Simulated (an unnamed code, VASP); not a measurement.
# NaYS2 in two plane-wave programs

Aim: how closely do two programs agree when they are given the same cell, functional and k mesh? The cell is taken from a series of VASP runs on this material, whose earlier steps may have relaxed, scaled or displaced it; both programs get it as it stands.

Method: plane waves, with VASP 6.6.1 beside it; relaxation of cell and atoms at PBEsol, in the unnamed code.

**1. Set-up**

It takes space group R-3m (No. 166, trigonal). The conventional cell has a = 3.935 Å, b = 3.935 Å, c = 19.759 Å, α = 90.00°, β = 90.00°, γ = 120.00°. Y has 6 S at 2.72 Å nearest. S has 3 Y at 2.72 Å and 3 Na at 2.89 Å nearest. Nearest to Na lie 6 S at 2.89 Å. Farther neighbours and most contacts between anions are not listed.

**2. VASP: relaxation of cell and atoms, PBEsol**

The relaxed volume is the usual yardstick between codes: its relative difference is about their pressure difference at one cell divided by the bulk modulus.

Lines of VASP's logs that name or quote its potential files are left out.

INCAR reads:

```
SYSTEM = NaYS2
PREC = Accurate
ENCUT = 450
EDIFF = 1E-06
NELM = 100
ISMEAR = 0
SIGMA = 0.03
LREAL = .FALSE.
ALGO = Normal
GGA = PS
NBANDS = 21
LASPH = .TRUE.
LORBIT = 11
LWAVE = .FALSE.
LCHARG = .FALSE.
KPAR = 8
IBRION = 2
NSW = 50
ISIF = 3
EDIFFG = -0.006
```

POSCAR reads:

```
NaYS2
1.0
    1.9676115815      1.1360010762      6.5862760019
   -1.9676115815      1.1360010762      6.5862760019
    0.0000000000     -2.2720021526      6.5862760019
Y S Na
1 2 1
Direct
    0.5000000000      0.5000000000      0.5000000000
    0.7574263627      0.7574263627      0.7574263627
    0.2425736373      0.2425736373      0.2425736373
    0.0000000000      0.0000000000      0.0000000000
```

KPOINTS reads:

```
Automatic mesh
0
Gamma
6 6 6
0 0 0
```

The projector-augmented-wave data sets are Y_sv, S and Na_pv (PBE family, release 64).

Command:

```sh
$ mpirun -np 8 vasp_std
```

Numbers of over 12 decimals in the logs are rounded to 6 here.

The program printed:

```text
[banner, memory and clock lines left out]
running    8 mpi-ranks, on    1 nodes
 distrk:  each k-point on    1 cores,    8 groups
 distr:  one band on    1 cores,    1 groups

 POSCAR found type information on POSCAR Y S Na
 POSCAR found :  3 types and       4 ions
|                                                                             |
|           W    W    AA    RRRRR   N    N  II  N    N   GGGG   !!!           |
|           W    W   A  A   R    R  NN   N  II  NN   N  G    G  !!!           |
|           W    W  A    A  R    R  N N  N  II  N N  N  G       !!!           |
|           W WW W  AAAAAA  RRRRR   N  N N  II  N  N N  G  GGG   !            |
|           WW  WW  A    A  R   R   N   NN  II  N   NN  G    G                |
|           W    W  A    A  R    R  N    N  II  N    N   GGGG   !!!           |
|                                                                             |
|     For optimal performance we recommend to set                             |
|       NCORE = 2 up to number-of-cores-per-socket                            |
|     NCORE specifies how many cores store one orbital (NPAR=cpu/NCORE).      |
|     This setting can greatly improve the performance of VASP for DFT.       |
|     The default, NCORE=1 might be grossly inefficient on modern             |
|     multi-core architectures or massively parallel machines. Do your        |
|     Unfortunately you need to use the default for GW and RPA                |
|     calculations (for HF NCORE is supported but not extensively tested      |
|     yet).                                                                   |
|                                                                             |

|                                                                             |
|               ----> ADVICE to this user running VASP <----                  |
|                                                                             |
|     You enforced a specific xc type in the INCAR file but a different       |
|     [... a line on the potential file left out ...]
|     I HOPE YOU KNOW WHAT YOU ARE DOING!                                     |
|                                                                             |

 LDA part: xc-table for (Slater+PW92), standard interpolation
 POSCAR, INCAR and KPOINTS ok, starting setup
 FFT: planning ... GRIDC
 FFT: planning ... GRID_SOFT
 FFT: planning ... GRID
 WAVECAR not read
 entering main loop
       N       E                     dE             d eps       ncg     rms          rms(c)
DAV:   1     0.196859806723E+03    0.19686E+03   -0.13599E+04  1408   0.126E+03
DAV:   2    -0.648712110614E+01   -0.20335E+03   -0.19258E+03  1474   0.319E+02
DAV:   3    -0.252311368369E+02   -0.18744E+02   -0.18312E+02  2239   0.865E+01
DAV:   4    -0.261026952971E+02   -0.87156E+00   -0.86904E+00  2016   0.149E+01
DAV:   5    -0.261242542722E+02   -0.21559E-01   -0.21555E-01  1899   0.210E+00    0.303E+01
DAV:   6    -0.246214968309E+02    0.15028E+01   -0.33635E+00  1510   0.879E+00    0.227E+01
DAV:   7    -0.246148672932E+02    0.66295E-02   -0.21913E+00  1911   0.713E+00    0.666E+00
DAV:   8    -0.245359831457E+02    0.78884E-01   -0.68623E-01  1480   0.433E+00    0.152E+00
DAV:   9    -0.245296521924E+02    0.63310E-02   -0.55352E-02  1697   0.123E+00    0.364E-01
DAV:  10    -0.245297085950E+02   -0.56403E-04   -0.39842E-03  1918   0.356E-01    0.159E-01
DAV:  11    -0.245297189127E+02   -0.10318E-04   -0.23635E-04  2020   0.884E-02    0.446E-02
DAV:  12    -0.245297213116E+02   -0.23989E-05   -0.29480E-05  1838   0.294E-02    0.279E-02
DAV:  13    -0.245297236429E+02   -0.23313E-05   -0.72220E-06  1755   0.190E-02    0.157E-02
DAV:  14    -0.245297235023E+02    0.14057E-06   -0.10730E-06  1276   0.535E-03
   1 F= -.24529724E+02 E0= -.24529724E+02  d E =-.245297E+02
 curvature:   0.00 expect dE= 0.000E+00 dE for cont linesearch  0.000E+00
 trial: gam= 0.00000 g(F)=  0.622E-08 g(S)=  0.150E-04 ort = 0.000E+00 (trialstep = 0.100E+01)
 search vector abs. value=  0.150E-04
 bond charge predicted
       N       E                     dE             d eps       ncg     rms          rms(c)
DAV:   1    -0.245297977841E+02   -0.74141E-04   -0.18444E-03  1650   0.390E-01    0.753E-02
DAV:   2    -0.245297478365E+02    0.49948E-04   -0.18473E-04  1741   0.865E-02    0.322E-02
DAV:   3    -0.245297252045E+02    0.22632E-04   -0.46153E-05  1876   0.476E-02    0.232E-02
DAV:   4    -0.245297260120E+02   -0.80755E-06   -0.17243E-05  2169   0.156E-02    0.246E-02
DAV:   5    -0.245297277404E+02   -0.17284E-05   -0.15427E-06  1301   0.739E-03    0.750E-03
DAV:   6    -0.245297285122E+02   -0.77178E-06   -0.56322E-07   988   0.431E-03
   2 F= -.24529729E+02 E0= -.24529729E+02  d E =-.500984E-05
 trial-energy change:   -0.000005  1 .order   -0.000007   -0.000015    0.000001
 step:   0.9334(harm=  0.9334)  dis= 0.00001  next Energy=   -24.529730 (dE=-0.699E-05)
 reached required accuracy - stopping structural energy minimisation
```

Hardware: 8 MPI ranks of Intel Xeon 6975P-C (Granite Rapids), shared host.

Parts of OUTCAR (step 2):

```text
ion  position               nearest neighbor table
   1  0.500  0.500  0.500-   3 2.72   3 2.72   2 2.72   2 2.72   3 2.72   2 2.72
   2  0.757  0.757  0.757-   1 2.72   1 2.72   1 2.72
   3  0.243  0.243  0.243-   1 2.72   1 2.72   1 2.72
   4  0.000  0.000  0.000-

  LATTYP: Found a trigonal (rhomboedric) cell.
 ALAT       =     6.9671389647
 COS(alpha) =     0.8404856384

 Subroutine GETGRP returns: Found 12 space group operations
 (whereof 12 operations were pure point group operations)

The static configuration has the point symmetry D_3d.

 Found     32 irreducible k-points:

   k-points           NKPTS =     32   k-points in BZ     NKDIM =     32   number of bands    NBANDS=     21

   dimension x,y,z NGX =    48 NGY =   48 NGZ =   48
   dimension x,y,z NGXF=    96 NGYF=   96 NGZF=   96

   ENCUT  =  450.0 eV  33.07 Ry    5.75 a.u.  12.05 12.05 12.05*2*pi/ulx,y,z

   NELECT =      30.0000    total number of electrons

 k-points in reciprocal lattice and weights: Automatic mesh
   0.00000000  0.00000000  0.00000000       0.005
   0.16666667 -0.00000000  0.00000000       0.028
   0.33333333 -0.00000000 -0.00000000       0.028
   0.50000000 -0.00000000 -0.00000000       0.014
   0.16666667  0.16666667  0.00000000       0.028
   0.33333333  0.16666667  0.00000000       0.056
   0.50000000  0.16666667  0.00000000       0.056
  -0.33333333  0.16666667  0.00000000       0.056
  -0.16666667  0.16666667  0.00000000       0.028
[...]
-0.33333333  0.50000000  0.33333333       0.028
   0.50000000  0.50000000  0.50000000       0.005

 average (electrostatic) potential at core
       1 -36.7858       2 -87.3651       3 -87.3651       4 -45.4751

 E-fermi :   2.4435

 k-point     1 :       0.0000    0.0000    0.0000
  band No.  band energies     occupation
    ...
     11       0.6434      2.00000
     12       0.6434      2.00000
     13       2.1409      2.00000
     14       2.3062      2.00000
     15       2.3062      2.00000
     16       5.7482      0.00000
     17       5.7482      0.00000
     18       6.1933      0.00000
     19       6.4147      0.00000
     20       7.6716      0.00000
    ...

 k-point     2 :       0.1667   -0.0000    0.0000
  band No.  band energies     occupation
    ...
     11       0.3068      2.00000
     12       0.7171      2.00000
     13       1.2357      2.00000
     14       1.9986      2.00000
     15       2.1570      2.00000
     16       5.5321      0.00000
     17       6.2908      0.00000
     18       6.4003      0.00000
     19       7.2074      0.00000
     20       7.7729      0.00000
    ...

 k-point     3 :       0.3333   -0.0000   -0.0000
  band No.  band energies     occupation
    ...
     11      -0.0554      2.00000
     12       0.2616      2.00000
     13       0.7626      2.00000
     14       1.5481      2.00000
     15       1.6586      2.00000
     16       5.1239      0.00000
     17       7.1800      0.00000
     18       7.2010      0.00000
     19       7.7170      0.00000
     20       8.4258      0.00000
    ...

  Total        0.0065153      0.0065153     -0.0047906      0.0000000      0.0000000      0.0000000
  in kB        0.1182628      0.1182628     -0.0869573      0.0000000      0.0000000      0.0000000
  external PRESSURE =       0.0498561 kB  Pullay stress =       0.0000000 kB

  energy-cutoff  :      450.00
  volume of cell :       88.27
      direct lattice vectors                 reciprocal lattice vectors
     1.967207418  1.135767732  6.584232872     0.254167403  0.146743618  0.050625994
    -1.967207418  1.135767732  6.584232872    -0.254167403  0.146743618  0.050625994
     0.000000000 -2.271535465  6.584232872     0.000000000 -0.293487237  0.050625994

 POSITION                                       TOTAL-FORCE (eV/Angst)
 -----------------------------------------------------------------------------------
      0.00000     -0.00000      9.87635        -0.000000     -0.000000     -0.000000
      0.00000     -0.00000     14.96120        -0.000000      0.000000     -0.004943
      0.00000     -0.00000      4.79150         0.000000     -0.000000      0.004943
      0.00000     -0.00000     19.75270         0.000000     -0.000000     -0.000000
 -----------------------------------------------------------------------------------
    total drift:                                0.000000      0.000000     -0.000000

  FREE ENERGIE OF THE ION-ELECTRON SYSTEM (eV)
  ---------------------------------------------------
  free  energy   TOTEN  =       -24.5297285122 eV

  energy  without entropy=      -24.5297285122  energy(sigma->0) =      -24.52972851

 reached required accuracy - stopping structural energy minimisation

 total charge
# of ion       s       p       d       f       tot
--------------------------------------------------
    1        2.184   6.425   0.932   0.072   9.613
    2        1.315   2.452   0.000   0.000   3.767
    3        1.315   2.452   0.000   0.000   3.767
    4        0.048   5.985   0.000   0.000   6.034
--------------------------------------------------
tot          4.862  17.315   0.932   0.072  23.181

[... 3 further parts left out ...]
```

CONTCAR:

```
NaYS2
   1.00000000000000
     1.9672074183175436    1.1357677324778299    6.5842328721015875
    -1.9672074183175436    1.1357677324778299    6.5842328721015875
     0.0000000000000000   -2.2715354651555568    6.5842328721015768
  Y               S               Na
     1     2     1
Direct
     0.5000000000000000    0.5000000000000000    0.5000000000000000
     0.7574257427075897    0.7574257427075897    0.7574257427075897
     0.2425742572924103    0.2425742572924103    0.2425742572924103
     1.0000000000000000    1.0000000000000000    1.0000000000000000
```

The run keeps the 12 symmetry operations of its start, so it cannot find a distortion of lower symmetry.

[end of part 1 of 2]

[Lines on the potential files, build, host, timing and source positions are cut from VASP's logs without a mark.]

[Logs are printed without paths, hosts, clocks, repeated set-up lines and the standing remarks that a program may print on its own settings, such as how far it seeks lower states.]

[Hosts, paths, dates, database ids (printed as entryN), source tags and the programs' standing remarks are cut or masked in the printed files.]
